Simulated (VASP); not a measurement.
# GaSi15 (a cell with a defect) in VASP: a series of runs

The runs below take GaSi15 (a cell with a defect) through single point, with HSE06.

All numbers are computed with VASP 6.6.1; they aren't measurements. Logs are shortened: lines on timing, memory, paths and dates and some standing lists are left out, and cuts for length are marked.

### 1 The cell of the first run

The cell holds a defect, 32 atoms: a = 9.474 Å, b = 9.474 Å, c = 9.474 Å, α = 109.47°, β = 109.47°, γ = 109.47°.

### 2 Single point, HSE06

POSCAR reads:

```
GaSi15
1.0
   -5.4697269702      5.4697269702      5.4697269702
    5.4697269702     -5.4697269702      5.4697269702
    5.4697269702      5.4697269702     -5.4697269702
Si Ga
30 2
Direct
   -0.0018351641     -0.0011163526      0.2487666930
   -0.0017543749      0.2484977973     -0.0007971702
   -0.0005627681      0.4992743416      0.7520763419
   -0.0007044036      0.7517788440      0.4994955165
    0.2507521876      0.0002019167      0.0005597478
    0.2493307268      0.2500938923      0.7507897362
    0.2492482005      0.7503543749      0.2504372288
    0.4983684412     -0.0004477701      0.7489468914
    0.5012729832      0.2472823249      0.4994480726
    0.5013293499      0.4993214285      0.2474864066
    0.4984204761      0.7487813974     -0.0002098727
    0.7497604842     -0.0017686130      0.4995641362
    0.7471726727      0.2469344235      0.2472450571
    0.7497262149      0.4991086184     -0.0015939613
    0.7536010321      0.7517581650      0.7520521249
   -0.0006559314      0.0006327087      0.4998554577
   -0.0047246312      0.2468729214      0.2471518100
   -0.0005556985      0.4995319822      0.0008959507
    0.0017503861      0.7516770191      0.7519888502
    0.2503411981     -0.0009925346      0.2500793573
    0.2503842361      0.2497683467     -0.0005695840
    0.2474999008      0.4992988512      0.7517375188
    0.2473772861      0.7512896685      0.4996492625
    0.4982563131     -0.0015462935     -0.0013378970
    0.4997461544      0.2483401800      0.7488170699
    0.4998258423      0.7487308441      0.2486849463
    0.7506060025     -0.0002767200      0.7504132958
    0.7493049148      0.2467559424      0.4996092224
    0.7492939225      0.4992547498      0.2469596603
    0.7506007678      0.7500371313     -0.0000182820
    0.2476024380      0.4989873466      0.4994175038
    0.5013186918      0.4996998423      0.4997968502
```

INCAR.step1 reads:

```
SYSTEM = GaSi15
PREC     = Accurate       ! precision mode
ENCUT    = 400            ! plane-wave cutoff, eV
EDIFF    = 1E-5           ! SCF threshold, eV
ISMEAR   = -1             ! smearing method
SIGMA    = 0.01           ! smearing width, eV
LREAL    = Auto         
LASPH    = .TRUE.         ! aspherical terms in the spheres
NELM     = 120            ! most SCF steps
ALGO     = Normal         ! electronic algorithm
ISIF     = 2              ! what is computed and relaxed
LWAVE    = .TRUE.         ! write WAVECAR
GGA      = PE             ! functional
NELECT   = 148.0        
NBANDS   = 95             ! bands
GGA_COMPAT= .FALSE.
```

INCAR.step2 reads:

```
SYSTEM = GaSi15
PREC     = Accurate       ! precision mode
ENCUT    = 400            ! plane-wave cutoff, eV
EDIFF    = 1E-6           ! SCF threshold, eV
ISMEAR   = -1             ! smearing method
SIGMA    = 0.01           ! smearing width, eV
LREAL    = Auto         
LASPH    = .TRUE.         ! aspherical terms in the spheres
NELM     = 120            ! most SCF steps
ALGO     = Normal         ! electronic algorithm
ISIF     = 2              ! what is computed and relaxed
LWAVE    = .FALSE.        ! write WAVECAR
LCHARG   = .TRUE.         ! write CHGCAR
GGA      = PE             ! functional
LHFCALC  = .TRUE.         ! exact exchange
HFSCREEN = 0.2079         ! screening, 1/A
PRECFOCK = Fast         
LELF     = .TRUE.         ! ELF
LVHAR    = .TRUE.       
ISTART   = 1            
NELECT   = 148.0        
NBANDS   = 95             ! bands
GGA_COMPAT= .FALSE.
```

KPOINTS reads:

```
Automatic mesh
0
Gamma
  1 1 1
  0.25 0.25 0.25
```

Potentials or basis: VASP PAW PBE potentials, release 64 (Si, Ga_d).

Launch:

```console
> cat potpaw_PBE.64/Si/POTCAR potpaw_PBE.64/Ga_d/POTCAR > POTCAR
> cp INCAR.step1 INCAR
> mpirun -np 1 vasp_std > vasp.out
> cp INCAR.step2 INCAR
> mpirun -np 1 vasp_std > vasp.out
```

OUTCAR:

```text
SYSTEM = GaSi15
   PREC = Accurate
   ENCUT = 400
   EDIFF = 1E-6
   ISMEAR = -1
   LREAL = Auto
   LASPH = .TRUE.
   NELM = 120
   ISIF = 2
   GGA = PE
   LHFCALC = .TRUE.
   HFSCREEN = 0.2079
   PRECFOCK = Fast
   ISTART = 1
   NELECT = 148.0

 ion  position               nearest neighbor table
   1  0.998  0.999  0.249-  30 2.35  17 2.36  16 2.37  20 2.38
   2  0.998  0.248  0.999-  27 2.35  17 2.36  18 2.37  21 2.38
   3  0.999  0.499  0.752-  22 2.35  18 2.36  19 2.38  28 2.38
   4  0.999  0.752  0.499-  23 2.35  16 2.36  29 2.38  19 2.38
   5  0.251  0.000  0.001-  19 2.36  24 2.36  20 2.37  21 2.37
   6  0.249  0.250  0.751-  21 2.35  22 2.36  16 2.37  25 2.38
[... 24 lines left out ...]
  31  0.248  0.499  0.499-  17 2.39  22 2.39  23 2.39  32 2.40
  32  0.501  0.500  0.500-  10 2.39  15 2.39   9 2.39  31 2.40

  LATTYP: Found a body centered cubic cell.
 ALAT       =    10.9394539404

  Lattice vectors:

 A1 = (  -5.4697269702,   5.4697269702,   5.4697269702)
 A2 = (   5.4697269702,  -5.4697269702,   5.4697269702)
 A3 = (   5.4697269702,   5.4697269702,  -5.4697269702)

Analysis of symmetry for initial positions (statically):
=====================================================================
 Subroutine PRICEL returns:
 Original cell was already a primitive cell.

 Routine SETGRP: Setting up the symmetry group for a
 body centered cubic supercell.

 Subroutine GETGRP returns: Found  1 space group operations
 (whereof  1 operations were pure point group operations)
 out of a pool of 48 trial point group operations.

The static configuration has the point symmetry C_1 .

Analysis of symmetry for dynamics (positions and initial velocities):
=====================================================================
 Subroutine PRICEL returns:
 Original cell was already a primitive cell.

 Routine SETGRP: Setting up the symmetry group for a
 body centered cubic supercell.

 Subroutine GETGRP returns: Found  1 space group operations
 (whereof  1 operations were pure point group operations)
 out of a pool of 48 trial point group operations.

The dynamic configuration has the point symmetry C_1 .

 Subroutine INISYM returns: Found  1 space group operations
 (whereof  1 operations are pure point group operations),
 and found     1 'primitive' translations

----------------------------------------------------------------------------------------

                                     Primitive cell

  volume of cell :     654.5713

  direct lattice vectors                    reciprocal lattice vectors
    -5.469726970  5.469726970  5.469726970     0.000000000  0.091412241  0.091412241
     5.469726970 -5.469726970  5.469726970     0.091412241  0.000000000  0.091412241
     5.469726970  5.469726970 -5.469726970     0.091412241  0.091412241  0.000000000

  length of vectors
     9.473845016  9.473845016  9.473845016     0.129276431  0.129276431  0.129276431

  position of ions in fractional coordinates (direct lattice)
     0.998164836  0.998883647  0.248766693
     0.998245625  0.248497797  0.999202830
     0.999437232  0.499274342  0.752076342
     0.999295596  0.751778844  0.499495516
     0.250752188  0.000201917  0.000559748
     0.249330727  0.250093892  0.750789736
[... 24 lines left out ...]
     0.247602438  0.498987347  0.499417504
     0.501318692  0.499699842  0.499796850

  ion indices of the primitive-cell ions
   primitive index   ion index
                 1           1
                 2           2
                 3           3
                 4           4
                 5           5
                 6           6
[... 24 lines left out ...]
                31          31
                32          32

----------------------------------------------------------------------------------------

 KPOINTS: Automatic mesh

Automatic generation of k-mesh.
 Grid dimensions read from file:
 generate k-points for:    1    1    1

 Generating k-lattice:

  Cartesian coordinates                     Fractional coordinates (reciprocal lattice)
     0.000000000  0.091412241  0.091412241     1.000000000  0.000000000  0.000000000
     0.091412241  0.000000000  0.091412241     0.000000000  1.000000000  0.000000000
     0.091412241  0.091412241  0.000000000     0.000000000  0.000000000  1.000000000

  Length of vectors
     0.129276431  0.129276431  0.129276431

  Shift w.r.t. Gamma in fractional coordinates (k-lattice)
     0.250000000  0.250000000  0.250000000

 Subroutine IBZKPT returns following result:
 ===========================================

 Found      1 irreducible k-points:

 Following reciprocal coordinates:
            Coordinates               Weight
  0.250000  0.250000  0.250000      2.000000
   k-points           NKPTS =      1   k-points in BZ     NKDIM =      2   number of bands    NBANDS=     95
   number of dos      NEDOS =    301   number of ions     NIONS =     32
   total plane-waves  NPLWV = 262144
   dimension x,y,z NGX =    64 NGY =   64 NGZ =   64
   dimension x,y,z NGXF=   128 NGYF=  128 NGZF=  128
   ions per type =              30   2
   NGX,Y,Z   is equivalent  to a cutoff of  11.23, 11.23, 11.23 a.u.
   NGXF,Y,Z  is equivalent  to a cutoff of  22.46, 22.46, 22.46 a.u.
 SYSTEM =  GaSi15
   PREC   = accura    normal or accurate (medium, high low for compatibility)
   ISTART =      1    job   : 0-new  1-cont  2-samecut
   ICHARG =      0    charge: 1-file 2-atom 10-const
   ISPIN  =      1    spin polarized calculation?
   LNONCOLLINEAR =      F non collinear calculations
   LSORBIT =      F    spin-orbit coupling
   LASPH  =      T    aspherical Exc in radial PAW
   ENCUT  =  400.0 eV  29.40 Ry    5.42 a.u.  15.45 15.45 15.45*2*pi/ulx,y,z
   NELM   =    120;   NELMIN=  2; NELMDL=  0     # of ELM steps
   EDIFF  = 0.1E-05   stopping-criterion for ELM
   LREAL  =      T    real-space projection
   EDIFFG = 0.1E-04   stopping-criterion for IOM
   NSW    =      0    number of steps for IOM
   IBRION =     -1    ionic relax: 0-MD 1-quasi-New 2-CG
   NFREE  =      0    steps in history (QN), initial steepest desc. (CG)
   ISIF   =      2    stress and relaxation
   ISYM   =      3    0-nonsym 1-usesym 2-fastsym
   POTIM  = 0.5000    time-step for ionic-motion
   TEBEG  =    0.0;   TEEND  =   0.0 temperature during run
   PSTRESS=    0.0 pullay stress
   NELECT =     148.0000    total number of electrons
   NUPDOWN=      -1.0000    fix difference up-down
   EMIN   =  10.00;   EMAX   =-10.00  energy-range for DOS
   EFERMI =   0.00;   METHOD = LEGACY
   ISMEAR =    -1;   SIGMA  =   0.01  broadening in eV -4-tet -1-fermi 0-gaus
   EFERMI_NEDOS =   21; number of points for ismear=-14 and -15
   IALGO  =     38    algorithm
   IMIX   =      1    mixing-type and parameters
     AMIX     =   0.40;   BMIX     =  1.00
     AMIX_MAG =   1.60;   BMIX_MAG =  1.00
  volume/ion in A,a.u.               =      20.46       138.04
  Fermi-wavevector in a.u.,A,eV,Ry     =   0.997340  1.884699 13.533530  0.994686
  Thomas-Fermi vector in A             =   2.129489
   LORBIT       =      0    0 simple, 1 ext, 2 COOP (PROOUT), +10 PAW based schemes
   GGA     = PE    functional components
   LHFCALC =     T    Hartree Fock is set to
   PRECFOCK=fast      Normal, Fast or Accurate (Low or Medium for compatibility)
   ENCUT4O =  -1.0   cutoff for four orbital integrals eV
   NKREDX  =     1    reduce k-point grid by
   NKREDY  =     1    reduce k-point grid by
   NKREDZ  =     1    reduce k-point grid by
   AEXX    =    0.2500 exact exchange contribution
   HFSCREEN=    0.2079 screening length (either q_TF or 0.3 A-1)
   HFSCREENC=   0.2079 screening length for correlation (either q_TF or 0.3 A-1)
   ENCUTFOCK=  -1.0 apply spherical cutoff to Coloumb kernel
   IVDW    =     0    specifies the selected vdW correction
   LEPSILON=     F    determine dielectric tensor
   LRPA    =     F    only Hartree local field effects (RPA)
 non-spin polarized calculation
  energy-cutoff  :      400.00
  volume of cell :      654.57
 maximum number of plane-waves:     11872
 NGX is ok and might be reduce to    64
  NGX = 32; NGY = 32; NGZ = 32

 number of electron     148.0000003 magnetization

 Free energy of the ion-electron system (eV)
  ---------------------------------------------------
  ext. energy  EPLUGINS =         0.00000000
  ---------------------------------------------------
  free energy    TOTEN  =      -180.06022062 eV

  energy without entropy =     -180.06022062  energy(sigma->0) =     -180.06022062

 E-fermi :   5.6697     XC(G=0):  -7.8593

 val. band max:        5.3990044782   @ k =   0.2500   0.2500   0.2500
 cond. band min:       7.1858282707   @ k =   0.2500   0.2500   0.2500
 fundamental gap:      1.7868237924
 Fermi energy:         5.6697107195

 k-point     1 :       0.2500    0.2500    0.2500
  band No.  band energies     occupation
      1     -11.2066      2.00000
      2     -11.0804      2.00000
      3     -11.0803      2.00000
      4     -11.0346      2.00000
      5     -11.0341      2.00000
      6     -10.9818      2.00000
[... 78 lines left out ...]
     85       7.5724      0.00000
     86       7.5738      0.00000
 [bands above 86 left out]

------------------------ aborting loop because EDIFF is reached ----------------------------------------

  FORCE on cell =-STRESS in cart. coord.  units (eV):
  Direction    XX          YY          ZZ          XY          YZ          ZX
  --------------------------------------------------------------------------------------
  -------------------------------------------------------------------------------------
  Total       16.9912410     16.9816402     16.9854941     -0.0318702     -0.0270802     -0.0316221
  in kB       41.5890255     41.5655260     41.5749591     -0.0780078     -0.0662835     -0.0774007
  external PRESSURE =      41.5765035 kB  Pullay stress =       0.0000000 kB

 VOLUME and BASIS-vectors are now :
 -----------------------------------------------------------------------------
  energy-cutoff  :      400.00
  volume of cell :      654.57
      direct lattice vectors                 reciprocal lattice vectors
    -5.469726970  5.469726970  5.469726970     0.000000000  0.091412241  0.091412241
     5.469726970 -5.469726970  5.469726970     0.091412241  0.000000000  0.091412241
     5.469726970  5.469726970 -5.469726970     0.091412241  0.091412241  0.000000000

 POSITION                                       TOTAL-FORCE (eV/Angst)
 -----------------------------------------------------------------------------------
      1.36462      1.35675      9.56262         0.000434     -0.010161     -0.001753
      1.36445      9.56628      1.35398         0.001831     -0.003394     -0.014041
      1.37790      6.84941      4.08389         0.000166      0.019098     -0.001662
      1.37826      4.08595      6.84579         0.000005      0.005589      0.019606
     -1.36738      1.37350      1.36959        -0.012244     -0.000955      0.000040
      4.11079      4.10244     -1.37490         0.005090     -0.008115     -0.010166
[... 24 lines left out ...]
      4.10668      1.35667      1.35196        -0.010132      0.012641      0.018184
      2.72490      2.74261      2.74155         0.011304     -0.012432     -0.020954
 -----------------------------------------------------------------------------------
    total drift:                               -0.004114      0.001604     -0.006950

  FREE ENERGIE OF THE ION-ELECTRON SYSTEM (eV)
  ---------------------------------------------------
  free  energy   TOTEN  =      -180.0602206224 eV

  energy  without entropy=     -180.0602206224  energy(sigma->0) =     -180.06022062
```

Wall time 13 min (1 thread of Oxide Virtual Turin-like, shared host); peak memory 0.66 GiB.

Results:

| Item | Value |
| --- | --- |
| Free energy | -180.0602 eV |
| Largest force | 0.038 eV/Å |

Forces on the atoms (eV/Å):
```
Si   0.000 -0.010 -0.002
Si   0.002 -0.003 -0.014
Si   0.000  0.019 -0.002
Si   0.000  0.006  0.020
Si  -0.012 -0.001  0.000
Si   0.005 -0.008 -0.010
Si   0.008 -0.005 -0.001
Si   0.004 -0.006 -0.001
Si  -0.021  0.024 -0.016
Si  -0.025 -0.016  0.025
Si   0.007  0.007 -0.010
Si   0.003 -0.004  0.010
Si  -0.015 -0.003 -0.001
Si   0.003  0.009  0.002
Si   0.007  0.024  0.023
Si  -0.007  0.000 -0.014
Si  -0.005 -0.018 -0.020
Si  -0.005 -0.022 -0.004
Si   0.020 -0.003  0.003
Si  -0.001  0.014 -0.003
Si  -0.006 -0.002  0.017
Si   0.021  0.013 -0.022
Si   0.020 -0.024  0.017
Si   0.008 -0.002 -0.003
Si  -0.005  0.006  0.003
Si  -0.009 -0.002  0.004
Si  -0.002  0.015  0.002
Si   0.001 -0.001 -0.009
Si   0.004 -0.010 -0.003
Si  -0.001  0.002  0.013
Ga  -0.010  0.013  0.018
Ga   0.011 -0.012 -0.021
```

Caveat: the k points lie up to 0.81 Å⁻¹ apart, too coarse for converged energies, forces and pressures; the cell carries a net charge on a neutralising background, which shifts energy and pressure; the cell is charged against a uniform background, so pressure and absolute levels hang on convention; the PAW data sets were made with another functional, which shifts forces and pressure a little.

(Continued in part 2 of 2.)
